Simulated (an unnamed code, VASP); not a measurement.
# MgGa23N24 in two plane-wave programs, part 2 of 2

One calculation is typed for both programs; each brings its own data sets and cutoff. How far apart do they land?  The structure shown is the end of the VASP relaxation below.

VASP 6.6.1 and the unnamed code.

So far: Set-up; VASP: relaxation, PBEsol.

### 3. The unnamed code: single point, PBEsol

Level of this step: the unnamed code beside VASP: Kohn-Sham DFT, plane waves, PBEsol (unnamed code).

The unnamed code runs on its default PAW (the set named soft_2) files.

The same cell, functional, mesh and smearing now go to the unnamed code, which takes its cutoff from its data sets.

Input file input.yaml:

```yaml
crystal:
  lattice:
    - [9.65193195, 0.0, 0.0]
    - [-3.21731065, 5.57254551, 0.0]
    - [0.0, 0.0, 10.4725957]
  atoms:
    - { symbol: Mg, position: [0.22274904, 0.1665233, 0.24876755] }
    - { symbol: Ga, position: [0.22186276, 0.16596591, 0.74895912] }
    - { symbol: Ga, position: [0.2181564, 0.66313217, 0.2471343] }
    - { symbol: Ga, position: [0.2221437, 0.66628215, 0.74944127] }
    - { symbol: Ga, position: [0.55389766, 0.16687022, 0.24839657] }
    - { symbol: Ga, position: [0.55563455, 0.16628915, 0.74929175] }
    - { symbol: Ga, position: [0.55577096, 0.66491888, 0.2481192] }
    - { symbol: Ga, position: [0.55584897, 0.66737254, 0.74932247] }
    - { symbol: Ga, position: [0.89118319, 0.16950496, 0.24824643] }
    - { symbol: Ga, position: [0.88883475, 0.16679037, 0.74941066] }
    - { symbol: Ga, position: [0.88967621, 0.6652639, 0.24790458] }
    - { symbol: Ga, position: [0.88868878, 0.66612748, 0.74943136] }
    - { symbol: Ga, position: [0.1116786, 0.33174851, 0.49894228] }
    - { symbol: Ga, position: [0.11073882, 0.33357238, 0.00120743] }
    - { symbol: Ga, position: [0.11163985, 0.8348004, 0.49871597] }
    - { symbol: Ga, position: [0.11044223, 0.83145515, 0.00113273] }
    - { symbol: Ga, position: [0.44236279, 0.33174662, 0.49935704] }
    - { symbol: Ga, position: [0.44513275, 0.33349474, 0.00033835] }
    - { symbol: Ga, position: [0.44354571, 0.83236321, 0.49778643] }
    - { symbol: Ga, position: [0.44378941, 0.83274654, 0.00021243] }
    - { symbol: Ga, position: [0.77736406, 0.33280863, 0.49835484] }
    - { symbol: Ga, position: [0.77741189, 0.33259913, 0.00088732] }
    - { symbol: Ga, position: [0.7775879, 0.83288656, 0.49823314] }
    - { symbol: Ga, position: [0.77750159, 0.83314297, 0.00048361] }
    - { symbol: "N", position: [0.2219788, 0.16613392, 0.44413202] }
    - { symbol: "N", position: [0.2220114, 0.16593046, 0.93719583] }
    - { symbol: "N", position: [0.2214034, 0.66559466, 0.43740204] }
    - { symbol: "N", position: [0.22267845, 0.66671539, 0.93655583] }
    - { symbol: "N", position: [0.55504906, 0.16631668, 0.4377767] }
    - { symbol: "N", position: [0.55574981, 0.16548932, 0.93696527] }
    - { symbol: "N", position: [0.55544898, 0.66620751, 0.43759091] }
    - { symbol: "N", position: [0.55575206, 0.66766584, 0.93701677] }
    - { symbol: "N", position: [0.88849596, 0.16640254, 0.43780956] }
    - { symbol: "N", position: [0.88804305, 0.16585724, 0.93703882] }
    - { symbol: "N", position: [0.88830711, 0.66569972, 0.43743378] }
    - { symbol: "N", position: [0.88758065, 0.66537462, 0.93719832] }
    - { symbol: "N", position: [0.10780771, 0.33600035, 0.18562411] }
    - { symbol: "N", position: [0.11048388, 0.33346164, 0.68837659] }
    - { symbol: "N", position: [0.10684467, 0.82395665, 0.18575006] }
    - { symbol: "N", position: [0.11031491, 0.83144604, 0.68829018] }
    - { symbol: "N", position: [0.4521215, 0.33934464, 0.18517783] }
    - { symbol: "N", position: [0.44551615, 0.33422935, 0.68880189] }
    - { symbol: "N", position: [0.44353853, 0.83193844, 0.18823686] }
    - { symbol: "N", position: [0.4444411, 0.83328425, 0.68666575] }
    - { symbol: "N", position: [0.77550118, 0.32974612, 0.18842661] }
    - { symbol: "N", position: [0.77758139, 0.33297833, 0.68699205] }
    - { symbol: "N", position: [0.77892676, 0.83525763, 0.18825415] }
    - { symbol: "N", position: [0.77802619, 0.83350323, 0.68701405] }
total_charge: -1
hamiltonian:
  xc: pbesol
  pseudopotentials: { kind: paw }
kpoints:
  mp_grid: { grid: [2, 2, 1] }
scf:
  occupations: { method: gaussian, width: 0.05 }
  n_extra_bands: 16
output:
  forces: true
  eigenvalues: true
  write_density: true
  write_potential: true
  elf: true
  volumetric_format: npy
```

Launch:

```console
dft run input.yaml --threads 8 --pin off --max-ram 18432MiB --backend cpu --events-out ev --progress --plain --runs-dir out
```

Numbers of over 12 decimals in the logs are rounded to 6 here.

Output:

```text
scf.n_extra_bands = 16 over 215 filled bands (N_el = 430.0): the run solves 231 bands
Engine: dft, aarch64-unknown-linux-gnu
Pseudopotentials: kind: paw
Pseudopotential: Mg, paw, valence charge 10, recommended cutoff 420 eV (normal), Mg.paw
Pseudopotential: Ga, paw, valence charge 13, recommended cutoff 420 eV (normal), Ga.paw
Pseudopotential: N, paw, valence charge 5, recommended cutoff 420 eV (normal), N.paw
Functional definition: PBEsol
  exchange = pbesol_x
  correlation = pbesol_c
Crystal: 48 atoms, lattice volume = 563.277 Å³
Basis set: ecut = 420 eV, 11053 PW (Γ), exchange–correlation on 144×90×144 points (8 copies of the dense FFT grid, shifted against one another)
Bands: 231, of which v1, the nominal top of the filled ones, is band 215 counted from 1 (214 counted from 0)
Symmetry: 1 space group operations
Space group: P1 (ITA 1), of the structure as read, at distance tolerance 8.3e-5 Å
k-points: 4
Non-local potential: Mg, projectors of the file, l = 0: 3, l = 1: 2, l = 2: 1
Non-local potential: Ga, projectors of the file, l = 0: 2, l = 1: 2, l = 2: 3, l = 3: 1
Non-local potential: N, projectors of the file, l = 0: 2, l = 1: 2, l = 2: 1
PAW form: soft (Blöchl's): semilocal exchange-correlation on the pseudo side does not see the compensation charge
PAW frozen core: Mg, regenerated for the run's functional, and the local potential with it (the file was generated under x = pbe(κ = 0.804, μ = 0.219515), c = pbe(β = 0.066725))
PAW frozen core: Ga, regenerated for the run's functional, and the local potential with it (the file was generated under x = pbe(κ = 0.804, μ = 0.219515), c = pbe(β = 0.066725))
PAW frozen core: N, regenerated for the run's functional, and the local potential with it (the file was generated under x = pbe(κ = 0.804, μ = 0.219515), c = pbe(β = 0.066725))
PAW one-centre angular grid: Mg, 110 points (default); XC on 64 Gauss nodes
PAW one-centre angular grid: Ga, 590 points (default); XC on 64 Gauss nodes
PAW one-centre angular grid: N, 110 points (default); XC on 64 Gauss nodes
Initial density: superposition of atomic densities (neutral atoms scaled as one to the charged cell's electrons: chi_scale 0, normalization atom), corrected by the library's trained network
Initial wavefunctions: pseudopotential atomic-orbital guess
Functional: x = pbesol(κ = 0.804, μ = 0.123457), c = pbesol(β = 0.046)
SCF iter   1: F=—  HF=-97106.831400 eV  |F-HF|=—  |Δ(HF+E_count)|=         —  Δρ=1.77e-2  dr2=1.16e0  ethr=1.77e-3  ⟨swp⟩=6.0  Hψ=3751  notcnv=0
preconditioner: auto → Resta (q_TF=auto, 2.608 Å⁻¹)  ε∞=6.0  [insulator: Δε(μ)=1.500 eV  Ē_g=14.431 eV  σ=0.050 eV  W_gap=1.00  n_scr=170 (ndim 8)  ℏωp=32.1 eV  f_vac=0.010  D(μ)=0.00/eV (n_scr^D=0)  ε∞_Penn≈6.0]
SCF iter   2: F=—  HF=-97106.439884 eV  |F-HF|=—  |Δ(HF+E_count)|=   3.92e-1  Δρ=4.44e-3  dr2=9.04e-2  ethr=2.70e-4  ⟨swp⟩=2.0  Hψ=1825  notcnv=0  defer=43
SCF iter   3: F=—  HF=-97106.404164 eV  |F-HF|=—  |Δ(HF+E_count)|=   3.57e-2  Δρ=1.95e-3  dr2=2.20e-2  ethr=2.10e-5  ⟨swp⟩=2.0  Hψ=1615  notcnv=0  defer=43
SCF iter   4: F=—  HF=-97106.400456 eV  |F-HF|=—  |Δ(HF+E_count)|=   3.71e-3  Δρ=7.15e-4  dr2=2.66e-3  ethr=5.11e-6  ⟨swp⟩=2.0  Hψ=1528  notcnv=0  defer=43
SCF iter   5: F=—  HF=-97106.401071 eV  |F-HF|=—  |Δ(HF+E_count)|=   6.15e-4  Δρ=3.58e-4  dr2=4.69e-4  ethr=6.19e-7  ⟨swp⟩=2.0  Hψ=1692  notcnv=0  defer=43
SCF iter   6: F=—  HF=-97106.401236 eV  |F-HF|=—  |Δ(HF+E_count)|=   1.65e-4  Δρ=7.66e-5  dr2=3.42e-5  ethr=1.09e-7  ⟨swp⟩=2.0  Hψ=1624  notcnv=0  defer=43
SCF iter   7: F=—  HF=-97106.401221 eV  |F-HF|=—  |Δ(HF+E_count)|=   1.48e-5  Δρ=3.56e-5  dr2=7.61e-6  ethr=7.95e-9  ⟨swp⟩=2.0  Hψ=1741  notcnv=0  defer=43
SCF iter   8: F=—  HF=-97106.401222 eV  |F-HF|=—  |Δ(HF+E_count)|=   1.11e-6  Δρ=1.07e-5  dr2=5.71e-7  ethr=1.77e-9  ⟨swp⟩=2.0  Hψ=1672  notcnv=0  defer=43
SCF iter   9: F=-97106.401222 eV  HF=-97106.401222 eV  |F-HF|=1.99e-8  |Δ(HF+E_count)|=   1.90e-8  Δρ=3.22e-6  dr2=5.17e-8  ethr=2.33e-11  ⟨swp⟩=13.2  Hψ=8208  notcnv=0
SCF 1 converged in 9 iterations: F = -97106.401222 eV  dr2 = 5.17e-8
  greatest PAW one-centre occupation: 1.000 electrons in one spin orbital (limit 2), on the Mg atom at site 0 (counted from 0), in its partial waves of l = 0
SCF converged after 9 iterations
Free energy (F): -97106.401222 eV
Harris-Foulkes:  -97106.401222 eV  (|F-HF|=1.99e-8)
Internal energy: -97106.401222 eV  (E = F + TS)
E sigma→0 (E₀):  -97106.401222 eV
Fermi energy:    9.991111 eV
--- Per-component energies (eV) ---
  E_band       = -644.086201
  E_kinetic    = 5872.598229
  E_local      = -47212.348250  (includes V_loc(G=0)·N_el)
  E_nonlocal   = 11079.376886
  E_hartree    = 21457.129745
  E_xc         = -3026.528884
  E_vxc        = -3193.985942  (∫ρ·V_xc dr)
  E_paw        = -48153.311580  (= ΣΔE_a)
  E_vpaw       = -10103.994721  (= ΣTr[D̂ρ^β])
  E_aug_tail   = 0.001625  (compensation charges beyond the density's cutoff)
  E_ewald      = -37143.900717
  E_core_change = 20.581724  (= ΣΔE_core)
  E_smearing   = -0.000000  (= −TS)
  E_closure    = 0.000000  (closes the sum)
  E_deformation_potential = -17.413960  (in the stress; not in F)
  Σ components = -97106.401222   (vs F -97106.401222, Δ=0.00e0)
--- Forces (eV/Å), atoms counted from 1 ---
  atom   1  Mg    -0.00655784     0.00120041    -0.00219887
  atom   2  Ga     0.00693391     0.01451464     0.00029956
  atom   3  Ga    -0.06547558    -0.04644090    -0.05189258
  atom   4  Ga    -0.01358133    -0.00770584     0.00602356
  atom   5  Ga    -0.01164687     0.06287453    -0.05272275
  atom   6  Ga    -0.00669829     0.00437229     0.01002360
  atom   7  Ga     0.01826531    -0.06802169    -0.04507695
  atom   8  Ga     0.00355231    -0.01666789     0.00460541
  atom   9  Ga     0.04854160     0.03132867    -0.05084554
  atom  10  Ga     0.01084492     0.00358022     0.00552725
  atom  11  Ga     0.05655557     0.03599671    -0.06110596
  atom  12  Ga    -0.00060815    -0.00515914     0.00866903
  atom  13  Ga     0.07399148    -0.02359041     0.00685650
  atom  14  Ga    -0.01942666     0.00434493     0.04937696
  atom  15  Ga     0.00861731     0.08906536     0.00966396
  atom  16  Ga    -0.00465805    -0.01534525     0.07210471
  atom  17  Ga    -0.06535392    -0.04904949     0.00098423
  atom  18  Ga     0.00894194     0.01493088     0.09073502
  atom  19  Ga    -0.01547112    -0.00128743    -0.01229717
  atom  20  Ga     0.00821266    -0.00746848    -0.01605969
  atom  21  Ga    -0.00610992    -0.01012355    -0.01354364
  atom  22  Ga    -0.00760861    -0.01583839    -0.02974695
  atom  23  Ga    -0.00212070     0.01037695    -0.01552556
  atom  24  Ga     0.00578981     0.00806914    -0.02834099
[...]
atom  41  N      0.32085204     0.18277677    -0.11185135
  atom  42  N      0.00848211     0.00171649     0.01071468
  atom  43  N      0.00227902     0.02200111    -0.03833913
  atom  44  N      0.00036647    -0.01082472     0.01411726
  atom  45  N      0.00331341    -0.00671891    -0.02014403
  atom  46  N     -0.00510966    -0.00441105     0.02339627
  atom  47  N     -0.00478062    -0.00191674    -0.02645506
  atom  48  N     -0.00597573    -0.00556001     0.01432882
  max |Σ_I F_I| component: 4.97e-5 eV/Å
--- Band table (eV) ---
  k-point 0: bands = [... 211 lower, 8.7743, 9.0628, 9.1405, 9.2002, 10.7820, 12.9583, 13.0311, 13.1994, ... 12 higher]
  k-point 1: bands = [... 211 lower, 8.4957, 8.5588, 8.5645, 8.8462, 13.1019, 13.1899, 13.6777, 13.7318, ... 12 higher]
  k-point 2: bands = [... 211 lower, 8.7316, 8.8033, 8.8640, 9.0988, 12.2600, 12.3701, 13.2083, 13.2673, ... 12 higher]
  k-point 3: bands = [... 211 lower, 8.5366, 8.5986, 8.6675, 8.7258, 12.9105, 12.9921, 14.2342, 14.2584, ... 12 higher]
```

It took 18 s on 8 threads of Arm Neoverse N1, shared host; peak memory 2.8 GiB; 2.3 min of CPU time.

### 4. Comparison

Known differences besides the PAW data sets themselves: the data sets hold 430 valence electrons in the unnamed code (default PAW (the set named soft_2) files) and 192 in VASP; the cutoff is 420 eV in the unnamed code and 400 eV in VASP (PREC = Normal, projectors in real space); the unnamed code makes its cores anew for this functional, VASP keeps those of its PBE data sets; VASP leaves aspherical gradient terms in its spheres out (LASPH is not set), the unnamed code keeps them. Total energies have different zeros and are not compared.

Compared:

```
              quantity  unnamed  VASP  difference
gap on the k mesh (eV)   1.582  1.632      -0.050
```

At this near-relaxed geometry the largest component of a force difference is 375 meV/Å.

### 5. Further runs

The difference is large enough to ask for its cause, so further runs change the set-up of one program at a time, as the table lists.

```
                                                           run  r.m.s. force difference (meV/Å)
                                                      as above                               69
cores kept as stored, as VASP does, whose cores stay as stored                               68
                   norm-conserving potentials (cutoff 1143 eV)                               70
```

Wall times of the further runs, in the table's order: the unnamed code 13 s and the unnamed code 45 s, on 8 threads of Arm Neoverse N1, shared host.

### 6. Outcome

| Property | Result |
| --- | --- |
| r.m.s. force difference (single point, PBEsol) | 69 meV/Å |
| difference in gap on the k mesh (single point, PBEsol) | -0.050 eV |

In words: The r.m.s. force difference is 69 meV/Å (single point, PBEsol), beyond the 12 meV/Å picked in this series as the mark of a large difference. For single point, PBEsol: no further run halves the r.m.s. force difference; only the unnamed code's side was varied. 1 further run on this material is not shown. How closely two codes agree says nothing of how well the functional describes the real material.

[Lines on the potential files, build, host, timing and source positions are cut from VASP's logs without a mark.]

[Logs are printed without paths, hosts, clocks, repeated set-up lines and the standing remarks that a program may print on its own settings, such as how far it seeks lower states.]

[Hosts, paths, dates, database ids (printed as entryN), source tags and the programs' standing remarks are cut or masked in the printed files.]
